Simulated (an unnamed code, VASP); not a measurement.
## SnO2 (amorphous SnO2): VASP beside the unnamed code

Wanted: the spread between two codes on one cell, functional and k mesh. Of the first pair: The structure shown is the start of the unnamed-code relaxation below; VASP solves that cell, so the two are compared at the walk's first step.

Calculated with the unnamed code; plane waves, with VASP 6.6.1 beside it; r2SCAN.

## Step 1: The structure

The cell holds 72 atoms: 24 Sn and 48 O. Its edges and angles: a = 9.477 Å, b = 9.579 Å, c = 9.705 Å, α = 93.1°, β = 88.4°, γ = 89.8°. As first built, before any earlier steps moved the atoms or strained the cell (in the runner's words): 72 atoms (24 Sn, 48 O) placed at random at 6.03 g/cm^3, melted at 5000 K for 10 ps at fixed volume with the Morse and Coulomb pair potential with partial charges (Pedone, Malavasi, Menziani, Cormack and Segre, J. Phys. Chem. B 110, 11780 (2006)). Quenched from 5000 K to 300 K at 50 K/ps and fixed volume, held 10 ps at zero pressure, then minimised at fixed cell.

## Step 2: unnamed code: relaxation, r2SCAN

The unnamed code runs on its default PAW (the set named soft_2) files.

The two programs are compared at the cell with which this relaxation starts, whose forces are those of its first step.

The input, input.yaml:

```yaml
crystal:
  lattice:
    - [9.47637, 0.0181, 0.13412]
    - [0.0181, 9.57528, -0.25942]
    - [0.13412, -0.25942, 9.70102]
  atoms:
    - { symbol: Sn, position: [0.73172, 0.67309, 0.33424] }
    - { symbol: Sn, position: [0.04439, 0.22036, 0.42573] }
    - { symbol: Sn, position: [0.51658, 0.17173, 0.07205] }
    - { symbol: Sn, position: [0.76552, 0.47058, 0.57757] }
    - { symbol: Sn, position: [0.24475, 0.70048, 0.35707] }
    - { symbol: Sn, position: [0.47932, 0.71871, 0.59906] }
    - { symbol: Sn, position: [0.98948, 0.20167, 0.9469] }
    - { symbol: Sn, position: [0.19448, 0.46467, 0.75911] }
    - { symbol: Sn, position: [0.21486, 0.04069, 0.17515] }
    - { symbol: Sn, position: [0.57694, 0.00156, 0.47901] }
    - { symbol: Sn, position: [0.81678, 0.01891, 0.23335] }
    - { symbol: Sn, position: [0.99772, 0.72622, 0.11479] }
    - { symbol: Sn, position: [0.82699, 0.53069, 0.94042] }
    - { symbol: Sn, position: [0.0012, 0.68891, 0.64555] }
    - { symbol: Sn, position: [0.27348, 0.82912, 0.88846] }
    - { symbol: Sn, position: [0.36853, 0.28763, 0.43586] }
    - { symbol: Sn, position: [0.49394, 0.85637, 0.13659] }
    - { symbol: Sn, position: [0.19611, 0.98569, 0.59819] }
    - { symbol: Sn, position: [0.46172, 0.54058, 0.06406] }
    - { symbol: Sn, position: [0.11865, 0.42857, 0.18314] }
    - { symbol: Sn, position: [0.80191, 0.92259, 0.88517] }
    - { symbol: Sn, position: [0.81273, 0.14066, 0.63052] }
    - { symbol: Sn, position: [0.51707, 0.38274, 0.7763] }
    - { symbol: Sn, position: [0.75288, 0.3715, 0.20837] }
    - { symbol: O, position: [0.87164, 0.54768, 0.74596] }
    - { symbol: O, position: [0.60169, 0.95851, 0.27441] }
    - { symbol: O, position: [0.37262, 0.99901, 0.03499] }
    - { symbol: O, position: [0.35389, 0.36023, 0.64108] }
    - { symbol: O, position: [0.63574, 0.95217, 0.00809] }
    - { symbol: O, position: [0.37359, 0.17495, 0.23313] }
    - { symbol: O, position: [0.85566, 0.7391, 0.97015] }
    - { symbol: O, position: [0.70042, 0.17646, 0.17779] }
    - { symbol: O, position: [0.35331, 0.46754, 0.89202] }
    - { symbol: O, position: [0.898, 0.85275, 0.718] }
    - { symbol: O, position: [0.61994, 0.51887, 0.92154] }
    - { symbol: O, position: [0.39419, 0.91399, 0.54392] }
    - { symbol: O, position: [0.54442, 0.20589, 0.46735] }
    - { symbol: O, position: [0.07515, 0.3116, 0.80694] }
    - { symbol: O, position: [0.83902, 0.33937, 0.00694] }
    - { symbol: O, position: [0.8598, 0.81958, 0.25114] }
    - { symbol: O, position: [0.54899, 0.37611, 0.14309] }
    - { symbol: O, position: [0.65445, 0.01801, 0.66456] }
    - { symbol: O, position: [0.44542, 0.78528, 0.78191] }
    - { symbol: O, position: [0.03682, 0.05993, 0.28568] }
    - { symbol: O, position: [0.13541, 0.86652, 0.05804] }
    - { symbol: O, position: [0.86184, 0.63251, 0.49454] }
    - { symbol: O, position: [0.37636, 0.60783, 0.46343] }
    - { symbol: O, position: [0.50278, 0.21796, 0.8867] }
    - { symbol: O, position: [0.13225, 0.80204, 0.51756] }
    - { symbol: O, position: [0.23917, 0.13281, 0.47043] }
    - { symbol: O, position: [0.14503, 0.22792, 0.07923] }
    - { symbol: O, position: [0.69689, 0.31636, 0.6941] }
    - { symbol: O, position: [0.91156, 0.02397, 0.04436] }
    - { symbol: O, position: [0.15282, 0.67837, 0.80388] }
    - { symbol: O, position: [0.3111, 0.87209, 0.26996] }
    - { symbol: O, position: [0.78366, 0.06388, 0.43036] }
    - { symbol: O, position: [0.85605, 0.11188, 0.82288] }
    - { symbol: O, position: [0.19063, 0.98524, 0.79604] }
    - { symbol: O, position: [0.95003, 0.33342, 0.26729] }
    - { symbol: O, position: [0.11044, 0.51953, 0.59065] }
    - { symbol: O, position: [0.29973, 0.5302, 0.19516] }
    - { symbol: O, position: [0.04433, 0.53584, 0.02135] }
    - { symbol: O, position: [0.68244, 0.47075, 0.38351] }
    - { symbol: O, position: [0.57904, 0.54697, 0.64978] }
    - { symbol: O, position: [0.06967, 0.63219, 0.27795] }
    - { symbol: O, position: [0.56421, 0.67757, 0.20252] }
    - { symbol: O, position: [0.01325, 0.08555, 0.57837] }
    - { symbol: O, position: [0.8115, 0.5641, 0.16263] }
    - { symbol: O, position: [0.62924, 0.78888, 0.47779] }
    - { symbol: O, position: [0.89312, 0.30903, 0.53461] }
    - { symbol: O, position: [0.38378, 0.72527, 0.02342] }
    - { symbol: O, position: [0.18991, 0.35921, 0.36604] }
kpoints:
  mp_grid: { grid: [1, 1, 1] }
hamiltonian:
  xc: r2scan
scf:
  occupations: { method: fermi_dirac, width: 0.05 }
output:
  forces: true
  eigenvalues: true
  stress: true
relax:
  f_tol: 0.05
  max_steps: 70
```

Started as:

```sh
> dft run input.yaml --threads 4 --pin off --max-ram 8192MiB --backend cpu --events-out ev --progress --plain --runs-dir out
```

Numbers of over 12 decimals in the logs are rounded to 6 here.

What it wrote:

```text
Warning: output.stress: scf.convergence.dr2_threshold = 1e-7 eV (the SCF's general default) is looser than the 7.2e-9 eV advised for a printed stress (1e-10 eV for each atom of the cell: 72). What an SCF threshold leaves in a stress goes as its square root, and in the free energy as the threshold itself, and one threshold admits the most on a small cell: [figures from the program's tests cut] Every solve of this run  [...]
Engine: dft, x86_64-unknown-linux-gnu
Pseudopotentials: kind: paw
Pseudopotential: Sn, paw, valence charge 14, recommended cutoff 500 eV (meta_gga), Sn.paw
Pseudopotential: O, paw, valence charge 6, recommended cutoff 500 eV (meta_gga), O.paw
Functional definition: r2SCAN
  parameter k0 = 0.174
  parameter k1 = 0.065
  parameter a1 = 4.9479
  exchange = r2scan_x(k0 = k0, k1 = k1, a1 = a1)
  correlation = r2scan_c
Crystal: 72 atoms, lattice volume = 879.445 Å³
Basis set: ecut = 500 eV, 22349 PW (Γ), exchange–correlation on 288×288×288 points (64 copies of the dense FFT grid, shifted against one another)
Bands: 384, of which v1, the nominal top of the filled ones, is band 312 counted from 1 (311 counted from 0)
Symmetry: 1 space group operations
Space group: P1 (ITA 1), of the structure as read, at distance tolerance 9.6e-5 Å
k-points: 1
Non-local potential: Sn, projectors of the file, l = 0: 2, l = 1: 2, l = 2: 2, l = 3: 2
Non-local potential: O, projectors of the file, l = 0: 2, l = 1: 2, l = 2: 1
PAW form: soft (Blöchl's): semilocal exchange-correlation on the pseudo side does not see the compensation charge
PAW frozen core: Sn, regenerated for the run's functional (the file was generated under x = pbe(κ = 0.804, μ = 0.219515), c = pbe(β = 0.066725))
PAW frozen core: O, regenerated for the run's functional (the file was generated under x = pbe(κ = 0.804, μ = 0.219515), c = pbe(β = 0.066725))
PAW one-centre angular grid: Sn, 590 points (default); XC on 249 of its mesh's 2787 points in the sphere
PAW one-centre angular grid: O, 302 points (default); XC on 160 Gauss nodes
Initial density: superposition of atomic densities (neutral atoms: chi_scale 0, normalization atom), corrected by the library's trained network
Initial wavefunctions: pseudopotential atomic-orbital guess
Functional: x = r2scan, c = r2scan; τ floored in thin density (d = 2e-4 eV/Å³)
SCF iter   1: F=—  HF=-172205.550687 eV  |F-HF|=—  |Δ(HF+E_count)|=         —  Δρ=1.17e-2  dr2=1.04e0  dr2_τ=3.91e0  ethr=1.77e-3  ⟨swp⟩=5.0  Hψ=1411  notcnv=0  defer=45
preconditioner: auto → Resta (q_TF=auto, 2.577 Å⁻¹)  ε∞=3.3  [insulator: Δε(μ)=1.652 eV  Ē_g=20.526 eV  σ=0.050 eV  W_gap=1.00  n_scr=250 (ndim 8)  ℏωp=31.3 eV  f_vac=0.067  D(μ)=0.00/eV (n_scr^D=0)  ε∞_Penn≈3.3]
SCF iter   2: F=—  HF=-172206.942882 eV  |F-HF|=—  |Δ(HF+E_count)|=    1.39e0  Δρ=6.67e-3  dr2=2.30e-1  dr2_τ=1.87e-2  ethr=1.67e-4  ⟨swp⟩=2.0  Hψ=635  notcnv=0  defer=64
SCF iter   3: F=—  HF=-172206.934341 eV  |F-HF|=—  |Δ(HF+E_count)|=   8.54e-3  Δρ=1.95e-3  dr2=2.57e-2  dr2_τ=3.85e-3  ethr=3.68e-5  ⟨swp⟩=2.0  Hψ=472  notcnv=0  defer=64
SCF iter   4: F=—  HF=-172206.934019 eV  |F-HF|=—  |Δ(HF+E_count)|=   3.23e-4  Δρ=8.68e-4  dr2=5.34e-3  dr2_τ=1.08e-3  ethr=4.12e-6  ⟨swp⟩=2.0  Hψ=493  notcnv=0  defer=64
SCF iter   5: F=—  HF=-172206.933243 eV  |F-HF|=—  |Δ(HF+E_count)|=   7.76e-4  Δρ=1.88e-4  dr2=2.44e-4  dr2_τ=2.67e-5  ethr=8.55e-7  ⟨swp⟩=2.0  Hψ=549  notcnv=0  defer=64
SCF iter   6: F=—  HF=-172206.933377 eV  |F-HF|=—  |Δ(HF+E_count)|=   1.35e-4  Δρ=1.13e-4  dr2=9.41e-5  dr2_τ=1.37e-5  ethr=3.91e-8  ⟨swp⟩=2.0  Hψ=508  notcnv=0  defer=64
SCF iter   7: F=-172206.933366 eV  HF=-172206.933365 eV  |F-HF|=4.40e-7  |Δ(HF+E_count)|=   1.20e-5  Δρ=2.25e-5  dr2=3.38e-6  dr2_τ=4.99e-7  ethr=1.00e-8  ⟨swp⟩=13.0  Hψ=1925  notcnv=0
SCF 1 converged in 7 iterations: F = -172206.933366 eV  dr2 = 3.38e-6
  greatest PAW one-centre occupation: 0.996 electrons in one spin orbital (limit 2), on the Sn atom at site 18 (counted from 0), in its partial waves of l = 2
[...]
--- Relaxed structure (17 steps of the walk, 17 accepted, 0 SCFs on fresh bases) ---
  F+E_penalty+E_count = -172208.19233195 eV   max|allowed force component| = 3.743e-2 eV/Å
  atoms:
    - { symbol: Sn, position: [0.728604, 0.682218, 0.332434] }
    - { symbol: Sn, position: [0.063033, 0.273910, 0.460608] }
    - { symbol: Sn, position: [0.527311, 0.163790, 0.072721] }
    - { symbol: Sn, position: [0.759195, 0.463624, 0.569843] }
    - { symbol: Sn, position: [0.240419, 0.702022, 0.343796] }
    - { symbol: Sn, position: [0.465099, 0.706244, 0.603980] }
    - { symbol: Sn, position: [0.990063, 0.188685, 0.947123] }
    - { symbol: Sn, position: [0.194372, 0.455316, 0.758886] }
    - { symbol: Sn, position: [0.193900, 0.050737, 0.169480] }
    - { symbol: Sn, position: [0.571159, -0.00881863, 0.491158] }
    - { symbol: Sn, position: [0.846208, 0.036940, 0.266318] }
    - { symbol: Sn, position: [0.981311, 0.733880, 0.098504] }
    - { symbol: Sn, position: [0.829358, 0.521439, 0.928580] }
    - { symbol: Sn, position: [0.0011109, 0.682624, 0.627971] }
    - { symbol: Sn, position: [0.287297, 0.836690, 0.883475] }
    - { symbol: Sn, position: [0.391130, 0.290110, 0.424589] }
    - { symbol: Sn, position: [0.485628, 0.865495, 0.146434] }
    - { symbol: Sn, position: [0.186117, 0.990796, 0.590489] }
    - { symbol: Sn, position: [0.469318, 0.541879, 0.063246] }
    - { symbol: Sn, position: [0.123694, 0.435769, 0.167278] }
    - { symbol: Sn, position: [0.736059, 0.897399, 0.838082] }
    - { symbol: Sn, position: [0.812768, 0.136476, 0.643341] }
    - { symbol: Sn, position: [0.516883, 0.371346, 0.777712] }
    - { symbol: Sn, position: [0.760875, 0.374826, 0.212509] }
    - { symbol: O, position: [0.871074, 0.550657, 0.733226] }
    - { symbol: O, position: [0.600815, 0.955812, 0.287717] }
    - { symbol: O, position: [0.359974, 1.002425, 0.031263] }
    - { symbol: O, position: [0.357377, 0.364876, 0.640082] }
    - { symbol: O, position: [0.630913, 0.963432, 0.015564] }
    - { symbol: O, position: [0.385567, 0.163880, 0.237841] }
    - { symbol: O, position: [0.830190, 0.742298, 0.953532] }
    - { symbol: O, position: [0.711036, 0.174926, 0.199172] }
    - { symbol: O, position: [0.349592, 0.460039, 0.898946] }
    - { symbol: O, position: [0.885231, 0.844977, 0.694969] }
    - { symbol: O, position: [0.620227, 0.515691, 0.915756] }
    - { symbol: O, position: [0.382738, 0.904377, 0.546242] }
    - { symbol: O, position: [0.558264, 0.202993, 0.493150] }
    - { symbol: O, position: [0.054785, 0.315115, 0.807356] }
    - { symbol: O, position: [0.837913, 0.332520, 0.00896232] }
    - { symbol: O, position: [0.859550, 0.829253, 0.248885] }
    - { symbol: O, position: [0.552421, 0.371124, 0.142298] }
    - { symbol: O, position: [0.642396, 0.013342, 0.689718] }
    - { symbol: O, position: [0.481254, 0.802804, 0.784069] }
    - { symbol: O, position: [0.052422, 0.082308, 0.330738] }
    - { symbol: O, position: [0.141962, 0.849040, 0.047200] }
    - { symbol: O, position: [0.867780, 0.618225, 0.475701] }
    - { symbol: O, position: [0.355809, 0.600872, 0.467765] }
    - { symbol: O, position: [0.499945, 0.203778, 0.883229] }
[...]
- { symbol: O, position: [0.062727, 0.634494, 0.262419] }
    - { symbol: O, position: [0.555707, 0.681019, 0.211766] }
    - { symbol: O, position: [0.019968, 0.121402, 0.605897] }
    - { symbol: O, position: [0.808909, 0.571582, 0.155201] }
    - { symbol: O, position: [0.626589, 0.778714, 0.493649] }
    - { symbol: O, position: [0.855537, 0.289052, 0.496387] }
    - { symbol: O, position: [0.398175, 0.728597, 0.014236] }
    - { symbol: O, position: [0.215258, 0.368223, 0.349223] }
```

Wall time 4.5 min (4 threads of Intel Xeon Platinum 8488C (Sapphire Rapids), shared host); peak memory 2.5 GiB.

## Step 3: VASP: single point, r2SCAN, start cell, pair 1

The same cell, functional, mesh and smearing now go to VASP, with its own data sets.

Lines of VASP's logs that name or quote its potential files are left out.

The input, INCAR:

```
SYSTEM = SnO2
PREC = Accurate
ENCUT = 580
EDIFF = 1E-06
NELM = 120
ISMEAR = -1
SIGMA = 0.05
LREAL = Auto
ALGO = Normal
METAGGA = R2SCAN
LASPH = .TRUE.
NBANDS = 368
LORBIT = 11
LWAVE = .FALSE.
LCHARG = .FALSE.
ISIF = 2
GGA_COMPAT = .FALSE.
EFERMI = MIDGAP
LMIXTAU = .TRUE.
NCORE = 2
```

The input, POSCAR:

```
SnO2
1.0
    9.4763700000      0.0181000000      0.1341200000
    0.0181000000      9.5752800000     -0.2594200000
    0.1341200000     -0.2594200000      9.7010200000
Sn O
24 48
Direct
    0.7317241350      0.6730941030      0.3342406501
    0.0443854071      0.2203632122      0.4257298360
    0.5165826455      0.1717277462      0.0720507274
    0.7655166351      0.4705843678      0.5775689469
    0.2447488199      0.7004810804      0.3570751416
    0.4793234020      0.7187081233      0.5990566360
    0.9894771304      0.2016688383      0.9469012802
    0.1944813734      0.4646661716      0.7591119136
    0.2148578252      0.0406931863      0.1751506434
    0.5769431153      0.0015585079      0.4790140313
    0.8167748297      0.0189083491      0.2333527159
    0.9977195750      0.7262158512      0.1147900702
    0.8269901969      0.5306890062      0.9404222872
    0.0011977145      0.6889141560      0.6455462903
    0.2734836370      0.8291178284      0.8884643184
    0.3685310300      0.2876261000      0.4358602066
    0.4939422519      0.8563713186      0.1365951532
    0.1961120652      0.9856872612      0.5981849784
    0.4617194529      0.5405753493      0.0640561760
    0.1186509058      0.4285684761      0.1831421618
    0.8019085088      0.9225857781      0.8851734388
    0.8127256227      0.1406600296      0.6305200138
    0.5170708340      0.3827386561      0.7763039888
    0.7528757611      0.3715012230      0.2083697539
    0.8716353322      0.5476748853      0.7459601246
    0.6016910586      0.9585095012      0.2744100857
    0.3726241503      0.9990134931      0.0349950551
    0.3538906545      0.3602299261      0.6410755810
    0.6357372259      0.9521696433      0.0080864458
    0.3735888557      0.1749521824      0.2331280997
    0.8556552060      0.7391000386      0.9701533298
    0.7004223144      0.1764590095      0.1777891763
    0.3533103755      0.4675385873      0.8920198982
    0.8979985390      0.8527490660      0.7180049725
    0.6199432626      0.5188719730      0.9215380421
    0.3941917514      0.9139855693      0.5439157056
    0.5444164818      0.2058933672      0.4673524762
    0.0751482890      0.3116020225      0.8069416317
    0.8390160919      0.3393648811      0.0069383631
    0.8598000035      0.8195779069      0.2511383879
    0.5489866715      0.3761126923      0.1430922792
    0.6544534884      0.0180103560      0.6645586696
    0.4454149947      0.7852804144      0.7819052415
    0.0368178500      0.0599298694      0.2856822269
    0.1354138570      0.8665235204      0.0580384151
    0.8618410253      0.6325134112      0.4945352665
    0.3763617974      0.6078265931      0.4634259831
    0.5027801258      0.2179599780      0.8867016362
    0.1322519431      0.8020413816      0.5175567048
    0.2391740388      0.1328118420      0.4704325964
    0.1450290303      0.2279231393      0.0792263625
    0.6968892950      0.3163615491      0.6941026532
    0.9115638475      0.0239689230      0.0443622500
    0.1528227277      0.6783694327      0.8038830983
    0.3111009587      0.8720896696      0.2699626062
    0.7836569699      0.0638791530      0.4303637614
    0.8560461256      0.1118795529      0.8228836645
    0.1906322701      0.9852410463      0.7960424401
    0.9500279506      0.3334152767      0.2672890936
    0.1104409358      0.5195280211      0.5906454807
    0.2997274935      0.5301989259      0.1951593496
    0.0443246891      0.5358420417      0.0213547972
    0.6824389238      0.4707472575      0.3835052958
    0.5790351452      0.5469694409      0.6497806023
    0.0696658260      0.6321949666      0.2779460755
    0.5642112593      0.6775701858      0.2025151215
    0.0132519060      0.0855538328      0.5783739266
    0.8115003488      0.5640985890      0.1626323860
    0.6292430493      0.7888812833      0.4777907380
    0.8931167129      0.3090273777      0.5346121407
    0.3837790091      0.7252663771      0.0234177605
    0.1899150936      0.3592082297      0.3660351578
```

The input, KPOINTS:

```
Automatic mesh
0
Gamma
1 1 1
0 0 0
```

Potentials, in the order of the species: Sn_d and O (PBE family, release 64).

Started as:

```sh
> mpirun -np 8 vasp_gam
```

What it wrote:

```text
[banner, memory and clock lines left out]
running    8 mpi-ranks, on    1 nodes
[...]
|                                                                             |
|               ----> ADVICE to this user running VASP <----                  |
|                                                                             |
|     You enforced a specific xc type in the INCAR file but a different       |
|     [... a line on the potential file left out ...]
|     I HOPE YOU KNOW WHAT YOU ARE DOING!                                     |
|                                                                             |

 LDA part: xc-table for (None), standard interpolation
 POSCAR, INCAR and KPOINTS ok, starting setup
[...]
entering main loop
       N       E                     dE             d eps       ncg     rms          rms(c)
DAV:   1     0.184330363547E+05    0.18433E+05   -0.26427E+05   768   0.338E+03
DAV:   2     0.391783829165E+04   -0.14515E+05   -0.13833E+05   736   0.107E+03
DAV:   3    -0.481510767722E+03   -0.43993E+04   -0.41038E+04   760   0.415E+02
DAV:   4    -0.118459681814E+04   -0.70309E+03   -0.68471E+03   848   0.176E+02
[...]
DAV:  20    -0.992788721657E+03    0.43504E-04   -0.70672E-05  1008   0.383E-02    0.101E-02
DAV:  21    -0.992788730342E+03   -0.86854E-05   -0.44186E-05   768   0.191E-02    0.831E-03
DAV:  22    -0.992788730938E+03   -0.59602E-06   -0.56440E-06   800   0.123E-02
   1 F= -.99278873E+03 E0= -.99278873E+03  d E =-.164099E-05
```

From OUTCAR (step 3):

```text
 POSITION                                       TOTAL-FORCE (eV/Angst)
 -----------------------------------------------------------------------------------
      6.99110      6.37160      3.16600         0.085075      0.204197      0.071680
      0.48170      2.00040      4.07880        -0.003640      0.258599      0.008355
      4.90810      1.63500      0.72370         0.087137     -0.467952      0.102539
      7.34030      4.37000      5.58360         0.023710     -0.077905     -0.164752
      2.37990      6.61910      3.31510        -0.057955     -0.043145     -0.086597
      4.63560      6.73510      5.68930        -0.001114      0.014539      0.109890
      9.50730      1.70330      9.26630         0.282272     -0.473503      0.067403
      1.95320      4.25590      7.26970         0.113625      0.087761      0.213712
      2.06030      0.34810      1.71740        -0.249325      0.116966      0.050187
      5.53160     -0.09890      4.72390        -0.302451      0.007927     -0.052308
      7.77170      0.13530      2.36840         0.233402      0.046946     -0.149315
      9.48330      6.94200      1.05900         0.185164      0.211915      0.107743
      7.97260      4.85250      9.09630         0.132946     -0.059850     -0.067432
      0.11040      6.42910      6.08390         0.006680      0.280736     -0.119052
[...]
-----------------------------------------------------------------------------------
    total drift:                               -0.024564      0.013322      0.011351

  FREE ENERGIE OF THE ION-ELECTRON SYSTEM (eV)
  ---------------------------------------------------
  free  energy   TOTEN  =      -992.7887309381 eV

  energy  without entropy=     -992.7887292971  energy(sigma->0) =     -992.78873012
```

The run ends at a pressure of 14.58 GPa, with forces up to 1.3 eV/Å.

(Part 1 of 2 ends here.)

[Lines on the potential files, build, host, timing and source positions are cut from VASP's logs without a mark.]

[Logs are printed without paths, hosts, clocks, repeated set-up lines and the standing remarks that a program may print on its own settings, such as how far it seeks lower states.]

[Hosts, paths, dates, database ids (printed as entryN), source tags and the programs' standing remarks are cut or masked in the printed files.]

[VASP runs that did not converge can be left out without a line of their own.]
